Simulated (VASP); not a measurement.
# ScAs: input slips in a relaxation and what they do

Some relaxations of ScAs get a fault in the input on purpose. Which of them show, and how? The starting structure is a measured crystal structure from the Crystallography Open Database. The first relaxation on each setting starts from this cell expanded by 3 % in volume.

Method: Kohn-Sham DFT with plane waves and PAW; PBEsol, in VASP 6.6.1.

### Step 1. The structure

Symmetry: Fm-3m, No. 225, cubic system. The conventional cell has a = 5.464 Å, b = 5.464 Å, c = 5.464 Å, α = 90.00°, β = 90.00°, γ = 90.00°. Nearest to As lie 6 Sc at 2.73 Å. Nearest to Sc lie 6 As at 2.73 Å. Farther neighbours are not listed.

Coordinates:

```xyz
2
Lattice="0.0000 2.7320 2.7320 2.7320 0.0000 2.7320 2.7320 2.7320 0.0000" Properties=species:S:1:pos:R:3 pbc="T T T"
As    2.7320    2.7320    2.7320
Sc    0.0000    0.0000    0.0000
```

### Step 2. Reference relaxation

This run starts from the cell of an earlier relaxation, which isn't shown; the restart sets up the plane waves anew.

INCAR reads:

```
SYSTEM = ScAs
PREC = Accurate
ENCUT = 450
EDIFF = 1E-06
NELM = 100
ISMEAR = 0
SIGMA = 0.05
LREAL = .FALSE.
ALGO = Normal
GGA = PS
NBANDS = 14
LORBIT = 11
LWAVE = .FALSE.
LCHARG = .FALSE.
KPAR = 4
IBRION = 2
NSW = 50
ISIF = 3
EDIFFG = -0.006
```

POSCAR reads:

```
ScAs
1.0
    0.0000000000      2.7079852167      2.7079852167
    2.7079852167      0.0000000000      2.7079852167
    2.7079852167      2.7079852167      0.0000000000
As Sc
1 1
Direct
    0.5000000000      0.5000000000      0.5000000000
    0.0000000000      0.0000000000      0.0000000000
```

KPOINTS reads:

```
Automatic mesh
0
Gamma
10 10 10
0 0 0
```

The projector-augmented-wave data sets are As and Sc_sv (PBE family, release 64).

On the command line:

```sh
> mpirun -np 4 vasp_std
```

What it wrote:

```text
[banner, memory and clock lines left out]
running    4 mpi-ranks, on    1 nodes
 distrk:  each k-point on    1 cores,    4 groups
 distr:  one band on    1 cores,    1 groups

 POSCAR found type information on POSCAR AsSc
 POSCAR found :  2 types and       2 ions
|                                                                             |
|               ----> ADVICE to this user running VASP <----                  |
|                                                                             |
|     You enforced a specific xc type in the INCAR file but a different       |
|     [... a line on the potential file left out ...]
|     I HOPE YOU KNOW WHAT YOU ARE DOING!                                     |
|                                                                             |

 LDA part: xc-table for (Slater+PW92), standard interpolation
 POSCAR, INCAR and KPOINTS ok, starting setup
 FFT: planning ... GRIDC
 FFT: planning ... GRID_SOFT
 FFT: planning ... GRID
 WAVECAR not read
 entering main loop
       N       E                     dE             d eps       ncg     rms          rms(c)
DAV:   1     0.103972475214E+03    0.10397E+03   -0.65282E+03  1332   0.100E+03
DAV:   2    -0.110802357350E+02   -0.11505E+03   -0.10964E+03  1328   0.319E+02
DAV:   3    -0.162728048720E+02   -0.51926E+01   -0.50217E+01  1984   0.664E+01
DAV:   4    -0.164249257935E+02   -0.15212E+00   -0.15206E+00  1522   0.106E+01
DAV:   5    -0.164285341460E+02   -0.36084E-02   -0.36083E-02  1882   0.155E+00    0.871E+00
DAV:   6    -0.145744309606E+02    0.18541E+01   -0.34533E+00  2066   0.259E+01    0.255E+00
DAV:   7    -0.145459394565E+02    0.28492E-01   -0.13631E-01  1898   0.324E+00    0.155E+00
DAV:   8    -0.145357449122E+02    0.10195E-01   -0.26611E-02  1548   0.154E+00    0.312E-01
DAV:   9    -0.145349326221E+02    0.81229E-03   -0.18529E-03  1962   0.662E-01    0.169E-01
DAV:  10    -0.145350263436E+02   -0.93721E-04   -0.44609E-04  2014   0.298E-01    0.100E-01
DAV:  11    -0.145349294710E+02    0.96873E-04   -0.17016E-04  1960   0.236E-01    0.983E-03
DAV:  12    -0.145349298199E+02   -0.34890E-06   -0.48832E-06  1974   0.259E-02
   1 F= -.14534930E+02 E0= -.14534410E+02  d E =-.145349E+02
 curvature:   0.00 expect dE= 0.000E+00 dE for cont linesearch  0.000E+00
 trial: gam= 0.00000 g(F)=  0.170E-61 g(S)=  0.444E-04 ort = 0.000E+00 (trialstep = 0.100E+01)
 search vector abs. value=  0.444E-04
 bond charge predicted
       N       E                     dE             d eps       ncg     rms          rms(c)
DAV:   1    -0.145352464287E+02   -0.31696E-03   -0.90017E-03  1498   0.138E+00    0.141E-01
DAV:   2    -0.145349410891E+02    0.30534E-03   -0.58468E-04  1670   0.446E-01    0.379E-02
DAV:   3    -0.145349029341E+02    0.38155E-04   -0.63176E-05  1576   0.611E-02    0.169E-02
DAV:   4    -0.145348962864E+02    0.66476E-05   -0.25776E-05  2080   0.492E-02    0.890E-03
DAV:   5    -0.145348965551E+02   -0.26868E-06   -0.29614E-07   718   0.665E-03
   2 F= -.14534897E+02 E0= -.14534384E+02  d E =0.332648E-04
 trial-energy change:    0.000033  1 .order    0.000013   -0.000044    0.000071
 step:   0.2116(harm=  0.3845)  dis= 0.00000  next Energy=   -14.534934 (dE=-0.451E-05)
 bond charge predicted
       N       E                     dE             d eps       ncg     rms          rms(c)
DAV:   1    -0.145351457904E+02   -0.24950E-03   -0.57587E-03  1522   0.111E+00    0.111E-01
DAV:   2    -0.145349564173E+02    0.18937E-03   -0.36560E-04  1678   0.354E-01    0.297E-02
DAV:   3    -0.145349330107E+02    0.23407E-04   -0.38541E-05  1508   0.472E-02    0.135E-02
DAV:   4    -0.145349284862E+02    0.45246E-05   -0.16293E-05  2104   0.394E-02    0.706E-03
DAV:   5    -0.145349281248E+02    0.36133E-06   -0.18858E-07   676   0.528E-03
   3 F= -.14534928E+02 E0= -.14534410E+02  d E =0.169505E-05
 curvature:  -0.18 expect dE=-0.435E-06 dE for cont linesearch -0.435E-06
 trial: gam= 0.00000 g(F)=  0.209E-61 g(S)=  0.246E-05 ort =-0.104E-04 (trialstep = 0.842E+00)
 search vector abs. value=  0.246E-05
 reached required accuracy - stopping structural energy minimisation
```

Wall time 13 s (4 MPI ranks of AMD EPYC 7R13 (Zen 3), shared host); peak memory 0.57 GiB; 47 s of CPU time.

The logs omit lines about the potential files and the build; timing stands in the text.

Parts of OUTCAR (step 2):

```text
ion  position               nearest neighbor table
   1  0.500  0.500  0.500-   2 2.71   2 2.71   2 2.71   2 2.71   2 2.71   2 2.71
   2  0.000  0.000  0.000-   1 2.71   1 2.71   1 2.71   1 2.71   1 2.71   1 2.71

  LATTYP: Found a face centered cubic cell.
 ALAT       =     5.4159704334

 Subroutine GETGRP returns: Found 48 space group operations
 (whereof 48 operations were pure point group operations)

The static configuration has the point symmetry O_h .

 Found     47 irreducible k-points:

   k-points           NKPTS =     47   k-points in BZ     NKDIM =     47   number of bands    NBANDS=     14

   dimension x,y,z NGX =    28 NGY =   28 NGZ =   28
   dimension x,y,z NGXF=    56 NGYF=   56 NGZF=   56

   ENCUT  =  450.0 eV  33.07 Ry    5.75 a.u.   6.62  6.62  6.62*2*pi/ulx,y,z

   NELECT =      16.0000    total number of electrons

 k-points in reciprocal lattice and weights: Automatic mesh
   0.00000000  0.00000000  0.00000000       0.001
   0.10000000  0.00000000  0.00000000       0.008
   0.20000000  0.00000000  0.00000000       0.008
   0.30000000  0.00000000  0.00000000       0.008
   0.40000000  0.00000000  0.00000000       0.008
   0.50000000  0.00000000  0.00000000       0.004
   0.10000000  0.10000000  0.00000000       0.006
   0.20000000  0.10000000  0.00000000       0.024
   0.30000000  0.10000000  0.00000000       0.024
[...]
-0.30000000  0.40000000  0.20000000       0.024
  -0.30000000  0.50000000  0.20000000       0.012

 average (electrostatic) potential at core
       1 -48.4622       2 -45.7328

 E-fermi :   5.0718

 k-point     1 :       0.0000    0.0000    0.0000
  band No.  band energies     occupation
      1     -44.2178      2.00000
      2     -22.9172      2.00000
      3     -22.9172      2.00000
      4     -22.9172      2.00000
      5      -6.7584      2.00000
      6       5.9935      0.00000
      7       5.9935      0.00000
      8       5.9935      0.00000
      9       6.0222      0.00000
     10       6.0222      0.00000
    ...

 k-point     2 :       0.1000    0.0000    0.0000
  band No.  band energies     occupation
    ...
      2     -22.9280      2.00000
      3     -22.9180      2.00000
      4     -22.9180      2.00000
      5      -6.6325      2.00000
      6       4.7120      2.00000
      7       5.0986      0.44979
      8       5.0986      0.44979
      9       6.1845      0.00000
     10       6.1845      0.00000
     11       6.5929      0.00000
    ...

 k-point     3 :       0.2000    0.0000    0.0000
  band No.  band energies     occupation
    ...
      4     -22.9202      2.00000
      5      -6.2746      2.00000
      6       3.1069      2.00000
      7       4.2203      2.00000
      8       4.2203      2.00000
      9       6.4990      0.00000
     10       6.4990      0.00000
     11       6.8362      0.00000
     12       8.7261      0.00000
     13       8.7261      0.00000
    ...

  Total        0.0058272      0.0058272      0.0058272     -0.0000000      0.0000000      0.0000000
  in kB        0.2351628      0.2351628      0.2351628     -0.0000000      0.0000000      0.0000000
  external PRESSURE =       0.2351628 kB  Pullay stress =       0.0000000 kB

  energy-cutoff  :      450.00
  volume of cell :       39.70
      direct lattice vectors                 reciprocal lattice vectors
     0.000000000  2.707642929  2.707642929    -0.184662458  0.184662458  0.184662458
     2.707642929  0.000000000  2.707642929     0.184662458 -0.184662458  0.184662458
     2.707642929  2.707642929 -0.000000000     0.184662458  0.184662458 -0.184662458

 POSITION                                       TOTAL-FORCE (eV/Angst)
 -----------------------------------------------------------------------------------
      2.70764      2.70764      2.70764        -0.000000     -0.000000     -0.000000
      0.00000      0.00000      0.00000         0.000000      0.000000      0.000000
 -----------------------------------------------------------------------------------
    total drift:                               -0.000000      0.000000      0.000000

  FREE ENERGIE OF THE ION-ELECTRON SYSTEM (eV)
  ---------------------------------------------------
  free  energy   TOTEN  =       -14.5349281248 eV

  energy  without entropy=      -14.5338925888  energy(sigma->0) =      -14.53441036

 reached required accuracy - stopping structural energy minimisation

 total charge
# of ion       s       p       d       tot
------------------------------------------
    1        1.212   1.674   0.020   2.906
    2        2.182   6.154   1.102   9.438
--------------------------------------------------
tot          3.394   7.828   1.122  12.344

[... 3 further parts left out ...]
```

CONTCAR:

```
ScAs
   1.00000000000000
     0.0000000000000000    2.7076429293872932    2.7076429293872932
     2.7076429293872932    0.0000000000000000    2.7076429293872932
     2.7076429293872932    2.7076429293872932   -0.0000000000000000
  As              Sc
     1     1
Direct
     0.5000000000000000    0.5000000000000000    0.5000000000000000
     0.0000000000000000    0.0000000000000000    0.0000000000000000
```

The PAW data sets were made with PBE, which is usual practice but a small mismatch for other functionals. The run keeps the 48 symmetry operations of its start, so it cannot find a distortion of lower symmetry.

The reference relaxation ends at 19.851 Å³ an atom.

### Step 3. Relaxation with a smearing far too wide

A slip made on purpose: a smearing far too wide. Against step 2 the input has SIGMA = 2 (also changed: NELM).

INCAR: that of step 2 with these lines changed.

```diff
@@ -4,5 +4,5 @@
 EDIFF = 1E-06
-NELM = 100
+NELM = 60
 ISMEAR = 0
-SIGMA = 0.05
+SIGMA = 2
 LREAL = .FALSE.
```

POSCAR reads:

```
ScAs
1.0
    0.0000000000      2.7590512642      2.7590512642
    2.7590512642      0.0000000000      2.7590512642
    2.7590512642      2.7590512642      0.0000000000
As Sc
1 1
Direct
    0.5000000000      0.5000000000      0.5000000000
    0.0000000000      0.0000000000      0.0000000000
```

KPOINTS is that of step 2.

On the command line:

```sh
> mpirun -np 4 vasp_std
```

What it wrote:

```text
[banner, memory and clock lines left out]
running    4 mpi-ranks, on    1 nodes
[...]
[... a notice as in an earlier step ...]

 LDA part: xc-table for (Slater+PW92), standard interpolation
 POSCAR, INCAR and KPOINTS ok, starting setup
[...]
entering main loop
       N       E                     dE             d eps       ncg     rms          rms(c)
DAV:   1     0.100901413267E+03    0.10090E+03   -0.64770E+03  1324   0.991E+02
DAV:   2    -0.114350869109E+02   -0.11234E+03   -0.10769E+03  1328   0.314E+02
DAV:   3    -0.167437926561E+02   -0.53087E+01   -0.51013E+01  2050   0.665E+01
DAV:   4    -0.168677416798E+02   -0.12395E+00   -0.12353E+00  1558   0.864E+00
[...]
DAV:  11    -0.152905429430E+02    0.54295E-04   -0.19387E-04  2034   0.207E-01    0.169E-02
DAV:  12    -0.152905392050E+02    0.37380E-05   -0.72032E-06  1998   0.372E-02    0.532E-03
DAV:  13    -0.152905387360E+02    0.46898E-06   -0.27057E-06  1504   0.256E-02
   1 F= -.15290539E+02 E0= -.14182087E+02  d E =-.152905E+02
[...]
DAV:   3    -0.152911509855E+02    0.91384E-03   -0.13933E-03  1922   0.295E-01    0.945E-02
DAV:   4    -0.152909237400E+02    0.22725E-03   -0.79512E-04  2034   0.274E-01    0.384E-02
DAV:   5    -0.152909235962E+02    0.14377E-06   -0.12820E-05  1710   0.347E-02    0.123E-02
DAV:   6    -0.152909233244E+02    0.27181E-06   -0.28790E-06  1502   0.171E-02
   2 F= -.15290923E+02 E0= -.14194850E+02  d E =-.384588E-03
 trial-energy change:   -0.000385  1 .order   -0.000371   -0.000986    0.000244
 step:   0.8119(harm=  0.8018)  dis= 0.00000  next Energy=   -15.290946 (dE=-0.407E-03)
[...]
N       E                     dE             d eps       ncg     rms          rms(c)
DAV:   1    -0.152912830651E+02   -0.35947E-03   -0.77699E-03  1544   0.125E+00    0.132E-01
DAV:   2    -0.152909926862E+02    0.29038E-03   -0.80522E-04  1658   0.467E-01    0.322E-02
DAV:   3    -0.152909588835E+02    0.33803E-04   -0.52103E-05  1978   0.592E-02    0.181E-02
DAV:   4    -0.152909502278E+02    0.86557E-05   -0.29294E-05  2046   0.517E-02    0.711E-03
DAV:   5    -0.152909497252E+02    0.50258E-06   -0.33812E-07   784   0.741E-03
   3 F= -.15290950E+02 E0= -.14192620E+02  d E =-.410989E-03
[...]
reached required accuracy - stopping structural energy minimisation
```

Wall time 13 s (4 MPI ranks); peak memory 0.58 GiB.

OUTCAR, selected parts (step 3):

```text
  Total        0.0003609      0.0003609      0.0003609     -0.0000000     -0.0000000      0.0000000
  in kB        0.0138586      0.0138586      0.0138586     -0.0000000     -0.0000000      0.0000000
  external PRESSURE =       0.0138586 kB  Pullay stress =       0.0000000 kB

 POSITION                                       TOTAL-FORCE (eV/Angst)
 -----------------------------------------------------------------------------------
      2.75274      2.75274      2.75274        -0.000000      0.000000      0.000000
      2.75274     -0.00000      2.75274         0.000000     -0.000000     -0.000000
 -----------------------------------------------------------------------------------
    total drift:                               -0.000000      0.000000      0.000000

  FREE ENERGIE OF THE ION-ELECTRON SYSTEM (eV)
  ---------------------------------------------------
  free  energy   TOTEN  =       -15.2909497252 eV

  energy  without entropy=      -13.0942898651  energy(sigma->0) =      -14.19261980

[... 2 parts as in an earlier step ...]

[... 2 further parts left out ...]
[key lines of the parts left out:]
E-fermi :   4.7284
```

With a smearing far too wide the cell ends at 20.859 Å³ an atom, +5.08 % from the reference.

### Step 4. Relaxation with too few ionic steps

A slip made on purpose: too few ionic steps. Against step 2 the input has NSW = 2 (also changed: NELM).

INCAR: that of step 3 with these lines changed.

```diff
@@ -6,3 +6,3 @@
 ISMEAR = 0
-SIGMA = 2
+SIGMA = 0.05
 LREAL = .FALSE.
@@ -16,3 +16,3 @@
 IBRION = 2
-NSW = 50
+NSW = 2
 ISIF = 3
```

POSCAR is that of step 3.

KPOINTS is that of step 3.

On the command line:

```sh
> mpirun -np 4 vasp_std
```

What it wrote:

```text
[... set-up lines as in an earlier step ...]
 entering main loop
       N       E                     dE             d eps       ncg     rms          rms(c)
DAV:   1     0.101466653736E+03    0.10147E+03   -0.64770E+03  1324   0.991E+02
DAV:   2    -0.110691977143E+02   -0.11254E+03   -0.10724E+03  1328   0.314E+02
DAV:   3    -0.164034121726E+02   -0.53342E+01   -0.50733E+01  2050   0.666E+01
DAV:   4    -0.165323941269E+02   -0.12898E+00   -0.12859E+00  1558   0.876E+00
[...]
DAV:  12    -0.145011188921E+02   -0.45626E-05   -0.14144E-05  1898   0.364E-02    0.221E-02
DAV:  13    -0.145011124859E+02    0.64062E-05   -0.12512E-05  2004   0.633E-02    0.188E-03
DAV:  14    -0.145011125466E+02   -0.60701E-07   -0.29692E-07   724   0.536E-03
   1 F= -.14501113E+02 E0= -.14500574E+02  d E =-.145011E+02
[...]
N       E                     dE             d eps       ncg     rms          rms(c)
DAV:   1    -0.153539464280E+02   -0.85283E+00   -0.22307E+01  1484   0.696E+01    0.678E+00
DAV:   2    -0.146374787926E+02    0.71647E+00   -0.12453E+00  1612   0.190E+01    0.208E+00
DAV:   3    -0.145338804139E+02    0.10360E+00   -0.21470E-01  2032   0.522E+00    0.723E-01
DAV:   4    -0.145233757580E+02    0.10505E-01   -0.26544E-02  1512   0.122E+00    0.346E-01
DAV:   5    -0.145235564035E+02   -0.18065E-03   -0.26729E-03  2064   0.980E-01    0.171E-01
DAV:   6    -0.145231887875E+02    0.36762E-03   -0.11237E-03  1806   0.628E-01    0.273E-02
DAV:   7    -0.145231799759E+02    0.88117E-05   -0.52064E-05  1986   0.102E-01    0.148E-02
DAV:   8    -0.145231783258E+02    0.16501E-05   -0.88656E-07   908   0.914E-03    0.384E-03
DAV:   9    -0.145231786921E+02   -0.36630E-06   -0.52976E-08   670   0.267E-03
   2 F= -.14523179E+02 E0= -.14522780E+02  d E =-.220661E-01
 trial-energy change:   -0.022066  1 .order   -0.019071   -0.106200    0.068058
 step:   0.6334(harm=  0.6094)  dis= 0.00000  next Energy=   -14.535507 (dE=-0.344E-01)
```

Run time: 13 s. Hardware: 4 MPI ranks; peak memory 0.58 GiB.

[end of part 1 of 2]

[Lines on the potential files, build, host, timing and source positions are cut from VASP's logs without a mark.]

[Logs are printed without paths, hosts, clocks, repeated set-up lines and the standing remarks that a program may print on its own settings, such as how far it seeks lower states.]

[Hosts, paths, dates, database ids (printed as entryN), source tags and the programs' standing remarks are cut or masked in the printed files.]
